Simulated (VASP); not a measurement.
# NiRh (R-3m) in VASP: single point with PBEsol

Aim: the single point of NiRh with PBEsol.

All numbers are computed with VASP 6.6.1; they aren't measurements. Logs are shortened: lines on timing, memory, paths and dates and some standing lists are left out, and cuts for length are marked.

## Step 1: The cell of the first run

Symmetry: R-3m, No. 166, trigonal system. The conventional cell has a = 2.628 Å, b = 2.628 Å, c = 12.335 Å, α = 90.00°, β = 90.00°, γ = 120.00°. Within 3.4 Å of Ni (site symmetry -3m) lie 6 Rh at 2.56 Å and 6 Ni at 2.63 Å. Rh (site symmetry -3m) has 6 Ni at 2.56 Å and 6 Rh at 2.63 Å within 3.4 Å.

## Step 2: Single point, PBEsol, collinear spin, ferromagnetic start

Input file INCAR:

```
PREC = Accurate ; ENCUT = 520
EDIFF = 1E-6 ; ISMEAR = -1
SIGMA = 0.05 ; LREAL = False
LASPH = True ; NELM = 150
ALGO = Normal ; ISIF = 2
LWAVE = False ; LCHARG = True
ISPIN = 2 ; MAGMOM = 0.7 0.3
LORBIT = 11 ; LMAXMIX = 4
GGA = PS ; LELF = True
LVHAR = True ; NBANDS = 24
```

Input file KPOINTS:

```
Automatic mesh
0
Gamma
  12 12 12
```

Input file POSCAR:

```
NiRh
1.0
    1.3141283400      0.7587123509      4.1117064147
   -1.3141283400      0.7587123509      4.1117064147
    0.0000000000     -1.5174247017      4.1117064147
Ni Rh
1 1
Direct
    0.0000000000      0.0000000000      0.0000000000
    0.5000000000      0.5000000000      0.5000000000
```

Potentials or basis: VASP PAW PBE potentials, release 64 (Ni, Rh_pv).

Command:

```console
$ cat potpaw_PBE.64/Ni/POTCAR potpaw_PBE.64/Rh_pv/POTCAR > POTCAR
$ mpirun -np 1 vasp_std > vasp.out
```

OUTCAR:

```text
PREC = Accurate
   ENCUT = 520
   EDIFF = 1E-6
   ISMEAR = -1
   LREAL = False
   LASPH = True
   NELM = 150
   ISIF = 2
   ISPIN = 2
   LORBIT = 11
   GGA = PS

 ion  position               nearest neighbor table
   1  0.000  0.000  0.000-   2 2.56   2 2.56   2 2.56   2 2.56   2 2.56   2 2.56
   2  0.500  0.500  0.500-   1 2.56   1 2.56   1 2.56   1 2.56   1 2.56   1 2.56

  LATTYP: Found a trigonal (rhomboedric) cell.
 ALAT       =     4.3827739351
 COS(alpha) =     0.8201926594

  Lattice vectors:

 A1 = (   1.3141283400,   0.7587123509,   4.1117064147)
 A2 = (  -1.3141283400,   0.7587123509,   4.1117064147)
 A3 = (   0.0000000000,  -1.5174247017,   4.1117064147)

Analysis of symmetry for initial positions (statically):
=====================================================================
 Subroutine PRICEL returns:
 Original cell was already a primitive cell.

 Routine SETGRP: Setting up the symmetry group for a
 trigonal (rhombohedral) supercell.

 Subroutine GETGRP returns: Found 12 space group operations
 (whereof 12 operations were pure point group operations)
 out of a pool of 12 trial point group operations.

The static configuration has the point symmetry D_3d.

Analysis of symmetry for dynamics (positions and initial velocities):
=====================================================================
 Subroutine PRICEL returns:
 Original cell was already a primitive cell.

 Routine SETGRP: Setting up the symmetry group for a
 trigonal (rhombohedral) supercell.

 Subroutine GETGRP returns: Found 12 space group operations
 (whereof 12 operations were pure point group operations)
 out of a pool of 12 trial point group operations.

The dynamic configuration has the point symmetry D_3d.

Analysis of structural, dynamic, and magnetic symmetry:
=====================================================================
 Subroutine PRICEL returns:
 Original cell was already a primitive cell.

 Routine SETGRP: Setting up the symmetry group for a
 trigonal (rhombohedral) supercell.

 Subroutine GETGRP returns: Found 12 space group operations
 (whereof 12 operations were pure point group operations)
 out of a pool of 12 trial point group operations.

The overall configuration has the point symmetry D_3d.

 Subroutine INISYM returns: Found 12 space group operations
 (whereof 12 operations are pure point group operations),
 and found     1 'primitive' translations

----------------------------------------------------------------------------------------

                                     Primitive cell

  volume of cell :      24.5973

  direct lattice vectors                    reciprocal lattice vectors
     1.314128340  0.758712351  4.111706415     0.380480342  0.219670428  0.081069342
    -1.314128340  0.758712351  4.111706415    -0.380480342  0.219670428  0.081069342
     0.000000000 -1.517424702  4.111706415     0.000000000 -0.439340856  0.081069342

  length of vectors
     4.382773935  4.382773935  4.382773935     0.446757905  0.446757905  0.446757905

  position of ions in fractional coordinates (direct lattice)
     0.000000000  0.000000000  0.000000000
     0.500000000  0.500000000  0.500000000

  ion indices of the primitive-cell ions
   primitive index   ion index
                 1           1
                 2           2

----------------------------------------------------------------------------------------

 KPOINTS: Automatic mesh

Automatic generation of k-mesh.
 Grid dimensions read from file:
 generate k-points for:   12   12   12

 Generating k-lattice:

  Cartesian coordinates                     Fractional coordinates (reciprocal lattice)
     0.031706695  0.018305869  0.006755778     0.083333333  0.000000000  0.000000000
    -0.031706695  0.018305869  0.006755778     0.000000000  0.083333333  0.000000000
     0.000000000 -0.036611738  0.006755778    -0.000000000 -0.000000000  0.083333333

  Length of vectors
     0.037229825  0.037229825  0.037229825

  Shift w.r.t. Gamma in fractional coordinates (k-lattice)
     0.000000000  0.000000000  0.000000000

 Subroutine IBZKPT returns following result:
 ===========================================

 Found    189 irreducible k-points:

 Following reciprocal coordinates:
            Coordinates               Weight
  0.000000  0.000000  0.000000      1.000000
  0.083333 -0.000000  0.000000      6.000000
  0.166667 -0.000000 -0.000000      6.000000
  0.250000  0.000000  0.000000      6.000000
  0.333333  0.000000  0.000000      6.000000
  0.416667 -0.000000  0.000000      6.000000
[... 16 lines left out ...]
  0.500000  0.166667  0.000000     12.000000
 -0.416667  0.166667 -0.000000     12.000000
 [... further k-points ...]
   k-points           NKPTS =    189   k-points in BZ     NKDIM =    189   number of bands    NBANDS=     24
   number of dos      NEDOS =    301   number of ions     NIONS =      2
   total plane-waves  NPLWV =  46656
   dimension x,y,z NGX =    36 NGY =   36 NGZ =   36
   dimension x,y,z NGXF=    72 NGYF=   72 NGZF=   72
   ions per type =               1   1
   NGX,Y,Z   is equivalent  to a cutoff of  13.66, 13.66, 13.66 a.u.
   NGXF,Y,Z  is equivalent  to a cutoff of  27.31, 27.31, 27.31 a.u.
 SYSTEM =  unknown system
   PREC   = accura    normal or accurate (medium, high low for compatibility)
   ISTART =      0    job   : 0-new  1-cont  2-samecut
   ICHARG =      2    charge: 1-file 2-atom 10-const
   ISPIN  =      2    spin polarized calculation?
   LNONCOLLINEAR =      F non collinear calculations
   LSORBIT =      F    spin-orbit coupling
   LASPH  =      T    aspherical Exc in radial PAW
   ENCUT  =  520.0 eV  38.22 Ry    6.18 a.u.   8.15  8.15  8.15*2*pi/ulx,y,z
   NELM   =    150;   NELMIN=  2; NELMDL= -5     # of ELM steps
   EDIFF  = 0.1E-05   stopping-criterion for ELM
   LREAL  =      F    real-space projection
   EDIFFG = 0.1E-04   stopping-criterion for IOM
   NSW    =      0    number of steps for IOM
   IBRION =     -1    ionic relax: 0-MD 1-quasi-New 2-CG
   NFREE  =      0    steps in history (QN), initial steepest desc. (CG)
   ISIF   =      2    stress and relaxation
   ISYM   =      2    0-nonsym 1-usesym 2-fastsym
   POTIM  = 0.5000    time-step for ionic-motion
   TEBEG  =    0.0;   TEEND  =   0.0 temperature during run
   PSTRESS=    0.0 pullay stress
   NELECT =      25.0000    total number of electrons
   NUPDOWN=      -1.0000    fix difference up-down
   EMIN   =  10.00;   EMAX   =-10.00  energy-range for DOS
   EFERMI =   0.00;   METHOD = LEGACY
   ISMEAR =    -1;   SIGMA  =   0.05  broadening in eV -4-tet -1-fermi 0-gaus
   EFERMI_NEDOS =   21; number of points for ismear=-14 and -15
   IALGO  =     38    algorithm
   IMIX   =      4    mixing-type and parameters
     AMIX     =   0.40;   BMIX     =  1.00
     AMIX_MAG =   1.60;   BMIX_MAG =  1.00
  volume/ion in A,a.u.               =      12.30        83.00
  Fermi-wavevector in a.u.,A,eV,Ry     =   1.645983  3.110457 36.861731  2.709261
  Thomas-Fermi vector in A             =   2.735688
   LORBIT       =     11    0 simple, 1 ext, 2 COOP (PROOUT), +10 PAW based schemes
   GGA     = PS    functional components
   LHFCALC =     F    Hartree Fock is set to
   AEXX    =    0.0000 exact exchange contribution
   IVDW    =     0    specifies the selected vdW correction
   LEPSILON=     F    determine dielectric tensor
   LRPA    =     F    only Hartree local field effects (RPA)
 spin polarized calculation
  energy-cutoff  :      520.00
  volume of cell :       24.60
 maximum number of plane-waves:       677
 NGX is ok and might be reduce to    36
   NGX = 17   NGY = 17   NGZ = 17

 number of electron      25.0000004 magnetization       0.9314835

 Free energy of the ion-electron system (eV)
  ---------------------------------------------------
  ext. energy  EPLUGINS =         0.00000000
  ---------------------------------------------------
  free energy    TOTEN  =       -14.14264979 eV

  energy without entropy =      -14.11016876  energy(sigma->0) =      -14.12640927

 E-fermi :  10.5754     XC(G=0): -13.8646

 val. band max:       10.5739067923   @ k =  -0.4167   0.3333   0.0833
 cond. band min:      10.5770223626   @ k =   0.2500   0.1667   0.0000
 fundamental gap:      0.0031155703
 Fermi energy:        10.5753877146

 spin component 1

 k-point     1 :       0.0000    0.0000    0.0000
  band No.  band energies     occupation
      1     -36.0722      1.00000
      2     -35.7760      1.00000
      3     -35.7760      1.00000
      4       2.1126      1.00000
      5       4.8504      1.00000
      6       7.4075      1.00000
[... 16 lines left out ...]
     23      35.3799      0.00000
     24      36.7405      0.00000

 k-point     2 :       0.0833   -0.0000    0.0000
  band No.  band energies     occupation
      1     -36.0656      1.00000
      2     -35.8248      1.00000
      3     -35.7875      1.00000
      4       2.3582      1.00000
      5       5.0390      1.00000
      6       7.2739      1.00000
[... 16 lines left out ...]
     23      34.9531      0.00000
     24      36.0403      0.00000

 k-point     3 :       0.1667   -0.0000   -0.0000
  band No.  band energies     occupation
      1     -36.0476      1.00000
      2     -35.9567      1.00000
      3     -35.8187      1.00000
      4       3.0509      1.00000
      5       5.5183      1.00000
      6       6.9799      1.00000
[... 16 lines left out ...]
     23      33.8512      0.00000
     24      35.8750      0.00000
[... 514 lines left out ...]
 k-point    23 :       0.5000    0.1667    0.0000
  band No.  band energies     occupation
      1     -36.3916      1.00000
      2     -36.0381      1.00000
      3     -35.9730      1.00000
      4       5.7113      1.00000
      5       5.8133      1.00000
      6       6.9191      1.00000
[... 16 lines left out ...]
     23      33.7271      0.00000
     24      36.6396      0.00000

 k-point    24 :      -0.4167    0.1667   -0.0000
  band No.  band energies     occupation
      1     -36.4220      1.00000
      2     -36.0575      1.00000
      3     -35.9670      1.00000
      4       5.6107      1.00000
      5       5.8627      1.00000
      6       6.9920      1.00000
[... 16 lines left out ...]
     23      33.5709      0.00000
     24      36.0032      0.00000

 [... further k-points ...]

 spin component 2

 k-point     1 :       0.0000    0.0000    0.0000
  band No.  band energies     occupation
      1     -35.7742      1.00000
      2     -35.5157      1.00000
      3     -35.5157      1.00000
      4       2.1435      1.00000
      5       5.0476      1.00000
      6       7.6652      1.00000
[... 16 lines left out ...]
     23      35.4241      0.00000
     24      36.7260      0.00000

 k-point     2 :       0.0833   -0.0000    0.0000
  band No.  band energies     occupation
      1     -35.7676      1.00000
      2     -35.5648      1.00000
      3     -35.5272      1.00000
      4       2.3892      1.00000
      5       5.2399      1.00000
      6       7.5235      1.00000
[... 16 lines left out ...]
     23      35.0031      0.00000
     24      36.0782      0.00000

 k-point     3 :       0.1667   -0.0000   -0.0000
  band No.  band energies     occupation
      1     -35.7494      1.00000
      2     -35.6977      1.00000
      3     -35.5586      1.00000
      4       3.0836      1.00000
      5       5.7277      1.00000
      6       7.2209      1.00000
[... 16 lines left out ...]
     23      33.9255      0.00000
     24      35.9170      0.00000
[... 514 lines left out ...]
 k-point    23 :       0.5000    0.1667    0.0000
  band No.  band energies     occupation
      1     -36.1358      1.00000
      2     -35.7795      1.00000
      3     -35.6738      1.00000
      4       5.8620      1.00000
      5       6.0103      1.00000
      6       7.2068      1.00000
[... 16 lines left out ...]
     23      33.8086      0.00000
     24      36.6992      0.00000

 k-point    24 :      -0.4167    0.1667   -0.0000
  band No.  band energies     occupation
      1     -36.1664      1.00000
      2     -35.7991      1.00000
      3     -35.6678      1.00000
      4       5.7725      1.00000
      5       6.0688      1.00000
      6       7.3195      1.00000
[... 16 lines left out ...]
     23      33.6550      0.00000
     24      36.0569      0.00000

 [... further k-points ...]
[... 5 lines left out ...]
  --------------------------------------------------------------------------------------
  -------------------------------------------------------------------------------------
  Total       -0.5573929     -0.5573929      0.0066833      0.0000000      0.0000000      0.0000000
  in kB      -36.3064445    -36.3064445      0.4353240      0.0000000      0.0000000      0.0000000
  external PRESSURE =     -24.0591883 kB  Pullay stress =       0.0000000 kB

 VOLUME and BASIS-vectors are now :
 -----------------------------------------------------------------------------
  energy-cutoff  :      520.00
  volume of cell :       24.60
      direct lattice vectors                 reciprocal lattice vectors
     1.314128340  0.758712351  4.111706415     0.380480342  0.219670428  0.081069342
    -1.314128340  0.758712351  4.111706415    -0.380480342  0.219670428  0.081069342
     0.000000000 -1.517424702  4.111706415     0.000000000 -0.439340856  0.081069342

 POSITION                                       TOTAL-FORCE (eV/Angst)
 -----------------------------------------------------------------------------------
      0.00000      0.00000      0.00000         0.000000     -0.000000      0.000000
      0.00000      0.00000      6.16756        -0.000000      0.000000     -0.000000
 -----------------------------------------------------------------------------------
    total drift:                                0.000000     -0.000000      0.000000

  FREE ENERGIE OF THE ION-ELECTRON SYSTEM (eV)
  ---------------------------------------------------
  free  energy   TOTEN  =       -14.1426497859 eV

  energy  without entropy=      -14.1101687621  energy(sigma->0) =      -14.12640927

 total charge

# of ion       s       p       d       tot
------------------------------------------
    1        0.478   0.485   8.296   9.260
    2        0.434   6.321   7.107  13.863
--------------------------------------------------
tot          0.913   6.806  15.404  23.123

 magnetization (x)

# of ion       s       p       d       tot
------------------------------------------
    1       -0.002  -0.010   0.620   0.608
    2       -0.001  -0.005   0.339   0.333
--------------------------------------------------
tot         -0.004  -0.014   0.959   0.941
```

Wall time 24 min (1 thread of AMD EPYC 7R43 (Zen 3), shared host); peak memory 0.33 GiB.

What came out:

| Item | Value |
| --- | --- |
| Free energy | -14.1426 eV |
| Pressure | -2.4 GPa |
| Net moment | 0.93 μB per cell |
| Site moments | Ni +0.61; Rh +0.33 μB |
| Valence electrons inside the program's atomic spheres | Ni 9.26; Rh 13.86 |

Stress tensor (GPa, compression positive):
```
-3.63  0.00  0.00
 0.00 -3.63  0.00
 0.00  0.00  0.04
```

Caveat: the PAW data sets were made with another functional, which shifts forces and pressure a little.
